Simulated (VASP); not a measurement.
# H4BrN (P-43m) in VASP: single point with r2SCAN

Aim: the single point of H4BrN with r2SCAN.

Program: VASP 6.6.1. These are calculated values, not measurements. Logs are shortened: lines on timing, memory, paths and dates and some standing lists are left out, and cuts for length are marked.

## 1. The cell of the first run

Symmetry: P-43m, No. 215, cubic system. Conventional cell: a = 4.014 Å, b = 4.014 Å, c = 4.014 Å, α = 90.00°, β = 90.00°, γ = 90.00°. N (site symmetry -43m) has 4 H at 1.03 Å within 1.4 Å. Within 3.3 Å of Br (site symmetry -43m) lie 16 H at 2.45 to 3.28 Å. Within 1.4 Å of H (site symmetry 3m) lie 1 N at 1.03 Å.

## 2. Single point, r2SCAN

POSCAR

```
H4BrN
1.0
    4.0144680000      0.0000000000      0.0000000000
    0.0000000000      4.0144680000      0.0000000000
    0.0000000000      0.0000000000      4.0144680000
N Br H
1 1 4
Direct
    0.0000000000      0.0000000000      0.0000000000
    0.5000000000      0.5000000000      0.5000000000
    0.1480000000      0.1480000000      0.1480000000
    0.1480000000      0.8520000000      0.8520000000
    0.8520000000      0.8520000000      0.1480000000
    0.8520000000      0.1480000000      0.8520000000
```

INCAR.step1

```
SYSTEM = H4BrN
  PREC = Accurate
  ENCUT = 910
  ISMEAR = -1
  SIGMA = 0.1
  LREAL = .False.
  LASPH = .True.
  NELM = 120
  NBANDS = 17
  GGA = PE
  ALGO = Normal
  EDIFF = 1E-5
  LWAVE = .True.
  LCHARG = .False.
  GGA_COMPAT = .False.
```

INCAR.step2

```
SYSTEM = H4BrN
  PREC = Accurate
  ENCUT = 910
  EDIFF = 1E-6
  ISMEAR = -1
  SIGMA = 0.1
  LREAL = .False.
  LASPH = .True.
  NELM = 120
  ALGO = Normal
  ISIF = 2
  LWAVE = .False.
  LCHARG = .False.
  METAGGA = R2SCAN
  LMIXTAU = .True.
  NBANDS = 17
  ISTART = 1
  GGA_COMPAT = .False.
```

KPOINTS

```
Automatic mesh
0
Gamma
  6 6 6
  0 0 0
```

Potentials or basis: VASP PAW PBE potentials, release 64 (N_h, Br, H_h).

Started as:

```
$ cat potpaw_PBE.64/N_h/POTCAR potpaw_PBE.64/Br/POTCAR potpaw_PBE.64/H_h/POTCAR > POTCAR
$ cp INCAR.step1 INCAR
$ mpirun -np 1 vasp_std > vasp.out
$ cp INCAR.step2 INCAR
$ mpirun -np 1 vasp_std > vasp.out
```

OUTCAR:

```text
SYSTEM = H4BrN
   PREC = Accurate
   ENCUT = 910
   EDIFF = 1E-6
   ISMEAR = -1
   LREAL = .False.
   LASPH = .True.
   NELM = 120
   ISIF = 2
   METAGGA = R2SCAN
   ISTART = 1

 ion  position               nearest neighbor table
   1  0.000  0.000  0.000-   3 1.03   4 1.03   5 1.03   6 1.03
   2  0.500  0.500  0.500-
   3  0.148  0.148  0.148-   1 1.03
   4  0.148  0.852  0.852-   1 1.03
   5  0.852  0.852  0.148-   1 1.03
   6  0.852  0.148  0.852-   1 1.03

  LATTYP: Found a simple cubic cell.
 ALAT       =     4.0144680000

  Lattice vectors:

 A1 = (   4.0144680000,   0.0000000000,   0.0000000000)
 A2 = (   0.0000000000,   4.0144680000,   0.0000000000)
 A3 = (   0.0000000000,   0.0000000000,   4.0144680000)

Analysis of symmetry for initial positions (statically):
=====================================================================
 Subroutine PRICEL returns:
 Original cell was already a primitive cell.

 Routine SETGRP: Setting up the symmetry group for a
 simple cubic supercell.

 Subroutine GETGRP returns: Found 24 space group operations
 (whereof 24 operations were pure point group operations)
 out of a pool of 48 trial point group operations.

The static configuration has the point symmetry T_d .

Analysis of symmetry for dynamics (positions and initial velocities):
=====================================================================
 Subroutine PRICEL returns:
 Original cell was already a primitive cell.

 Routine SETGRP: Setting up the symmetry group for a
 simple cubic supercell.

 Subroutine GETGRP returns: Found 24 space group operations
 (whereof 24 operations were pure point group operations)
 out of a pool of 48 trial point group operations.

The dynamic configuration has the point symmetry T_d .

 Subroutine INISYM returns: Found 24 space group operations
 (whereof 24 operations are pure point group operations),
 and found     1 'primitive' translations

----------------------------------------------------------------------------------------

                                     Primitive cell

[... 90 lines left out ...]
   LASPH  =      T    aspherical Exc in radial PAW
   ENCUT  =  910.0 eV  66.88 Ry    8.18 a.u.   9.87  9.87  9.87*2*pi/ulx,y,z
   NELM   =    120;   NELMIN=  2; NELMDL=  0     # of ELM steps
   EDIFF  = 0.1E-05   stopping-criterion for ELM
   LREAL  =      F    real-space projection
   EDIFFG = 0.1E-04   stopping-criterion for IOM
   NSW    =      0    number of steps for IOM
   IBRION =     -1    ionic relax: 0-MD 1-quasi-New 2-CG
   NFREE  =      0    steps in history (QN), initial steepest desc. (CG)
   ISIF   =      2    stress and relaxation
   ISYM   =      2    0-nonsym 1-usesym 2-fastsym
   POTIM  = 0.5000    time-step for ionic-motion
   TEBEG  =    0.0;   TEEND  =   0.0 temperature during run
   PSTRESS=    0.0 pullay stress
   NELECT =      16.0000    total number of electrons
   NUPDOWN=      -1.0000    fix difference up-down
   EMIN   =  10.00;   EMAX   =-10.00  energy-range for DOS
   EFERMI =   0.00;   METHOD = LEGACY
   ISMEAR =    -1;   SIGMA  =   0.10  broadening in eV -4-tet -1-fermi 0-gaus
   EFERMI_NEDOS =   21; number of points for ismear=-14 and -15
   IALGO  =     38    algorithm
   IMIX   =      4    mixing-type and parameters
     AMIX     =   0.40;   BMIX     =  1.00
     AMIX_MAG =   1.60;   BMIX_MAG =  1.00
  volume/ion in A,a.u.               =      10.78        72.77
  Fermi-wavevector in a.u.,A,eV,Ry     =   1.027591  1.941865 14.366971  1.055943
  Thomas-Fermi vector in A             =   2.161543
   LORBIT       =      0    0 simple, 1 ext, 2 COOP (PROOUT), +10 PAW based schemes
   METAGGA = R2SCAN    functional components
   LHFCALC =     F    Hartree Fock is set to
   AEXX    =    0.0000 exact exchange contribution
   IVDW    =     0    specifies the selected vdW correction
   LEPSILON=     F    determine dielectric tensor
   LRPA    =     F    only Hartree local field effects (RPA)
 non-spin polarized calculation
  energy-cutoff  :      910.00
  volume of cell :       64.70
 maximum number of plane-waves:      4076
 NGX is ok and might be reduce to    40
   NGX = 19   NGY = 19   NGZ = 19

 number of electron      15.9999999 magnetization

 Free energy of the ion-electron system (eV)
  ---------------------------------------------------
  ext. energy  EPLUGINS =         0.00000000
  ---------------------------------------------------
  free energy    TOTEN  =       -39.72439883 eV

  energy without entropy =      -39.72439883  energy(sigma->0) =      -39.72439883

 E-fermi :   1.5903     XC(G=0):  -8.6106

 val. band max:       -0.6661034315   @ k =   0.5000   0.5000   0.0000
 cond. band min:       4.1148854892   @ k =   0.0000   0.0000   0.0000
 fundamental gap:      4.7809889206
 Fermi energy:         1.5903313214

 k-point     1 :       0.0000    0.0000    0.0000
  band No.  band energies     occupation
      1     -20.0571      2.00000
      2     -13.7755      2.00000
      3      -8.5170      2.00000
      4      -8.5170      2.00000
      5      -8.5170      2.00000
      6      -0.7485      2.00000
[... 377 lines left out ...]
      4      -8.7289      2.00000
      5      -8.7289      2.00000
      6      -2.0890      2.00000
[... 9 lines left out ...]
     16      17.4601      0.00000
     17      17.4601      0.00000

------------------------ aborting loop because EDIFF is reached ----------------------------------------

  FORCE on cell =-STRESS in cart. coord.  units (eV):
  Direction    XX          YY          ZZ          XY          YZ          ZX
  --------------------------------------------------------------------------------------
  -------------------------------------------------------------------------------------
  Total        0.1501443      0.1501443      0.1501443      0.0000000      0.0000000      0.0000000
  in kB        3.7182235      3.7182235      3.7182235      0.0000000      0.0000000      0.0000000
  external PRESSURE =       3.7182235 kB  Pullay stress =       0.0000000 kB

 VOLUME and BASIS-vectors are now :
 -----------------------------------------------------------------------------
  energy-cutoff  :      910.00
  volume of cell :       64.70
      direct lattice vectors                 reciprocal lattice vectors
     4.014468000  0.000000000  0.000000000     0.249099009  0.000000000  0.000000000
     0.000000000  4.014468000  0.000000000     0.000000000  0.249099009  0.000000000
     0.000000000  0.000000000  4.014468000     0.000000000  0.000000000  0.249099009

 POSITION                                       TOTAL-FORCE (eV/Angst)
 -----------------------------------------------------------------------------------
      0.00000      0.00000      0.00000        -0.000000      0.000000      0.000000
      2.00723      2.00723      2.00723         0.000000      0.000000      0.000000
      0.59414      0.59414      0.59414         0.071339      0.071339      0.071339
      0.59414      3.42033      3.42033         0.071339     -0.071339     -0.071339
      3.42033      3.42033      0.59414        -0.071339     -0.071339      0.071339
      3.42033      0.59414      3.42033        -0.071339      0.071339     -0.071339
 -----------------------------------------------------------------------------------
    total drift:                               -0.000000     -0.000000     -0.000000

  FREE ENERGIE OF THE ION-ELECTRON SYSTEM (eV)
  ---------------------------------------------------
  free  energy   TOTEN  =       -39.7243988290 eV

  energy  without entropy=      -39.7243988288  energy(sigma->0) =      -39.72439883
```

OUTCAR.step1:

```text
SYSTEM = H4BrN
   PREC = Accurate
   ENCUT = 910
   ISMEAR = -1
   LREAL = .False.
   LASPH = .True.
[... 629 lines left out ...]
      0.59414      3.42033      3.42033         0.265046     -0.265046     -0.265046
      3.42033      3.42033      0.59414        -0.265046     -0.265046      0.265046
      3.42033      0.59414      3.42033        -0.265046      0.265046     -0.265046
 -----------------------------------------------------------------------------------
    total drift:                               -0.000000     -0.000000     -0.000000

  FREE ENERGIE OF THE ION-ELECTRON SYSTEM (eV)
  ---------------------------------------------------
  free  energy   TOTEN  =       -26.7492366904 eV

  energy  without entropy=      -26.7492366902  energy(sigma->0) =      -26.74923669
```

It took 69 s on 1 thread of Intel Xeon 6975P-C (Granite Rapids), shared host; peak memory 0.28 GiB.

Results:

```
Free energy            : -39.7244 eV
Pressure               : 0.4 GPa
Largest force          : 0.124 eV/Å
Band gap on the k mesh : 4.78 eV (least direct gap 4.86 eV)
```

Forces on the atoms (eV/Å):
```
N    0.000  0.000  0.000
Br   0.000  0.000  0.000
H    0.071  0.071  0.071
H    0.071 -0.071 -0.071
H   -0.071 -0.071  0.071
H   -0.071  0.071 -0.071
```

Levels at points of the mesh, in eV from the valence-band top:
```csv
k point,band 4,band 5,band 6,band 7,band 8,band 9,band 10,band 11,band 12,band 13
"(0.00, 0.00, 0.00)",-7.85,-7.85,-0.08,-0.08,-0.08,4.78,7.51,7.51,10.46,10.46
"(0.50, 0.00, 0.00)",-7.77,-7.77,-1.84,-0.20,-0.20,7.73,8.72,9.63,10.09,10.21
"(0.50, 0.50, 0.00)",-8.21,-7.68,-1.05,-1.05,0.00,6.17,7.23,8.71,8.71,11.58
"(0.50, 0.50, 0.50)",-8.06,-8.06,-1.42,-1.42,-1.42,8.48,8.48,8.48,10.90,10.90
```

Caveat: the cutoff is under 1.25 times the usual one of these potentials, so pressure, stress and relaxed cells hold a basis-set (Pulay) error; the PAW data sets were made with another functional, which shifts forces and pressure a little. A k mesh can miss the band edges.
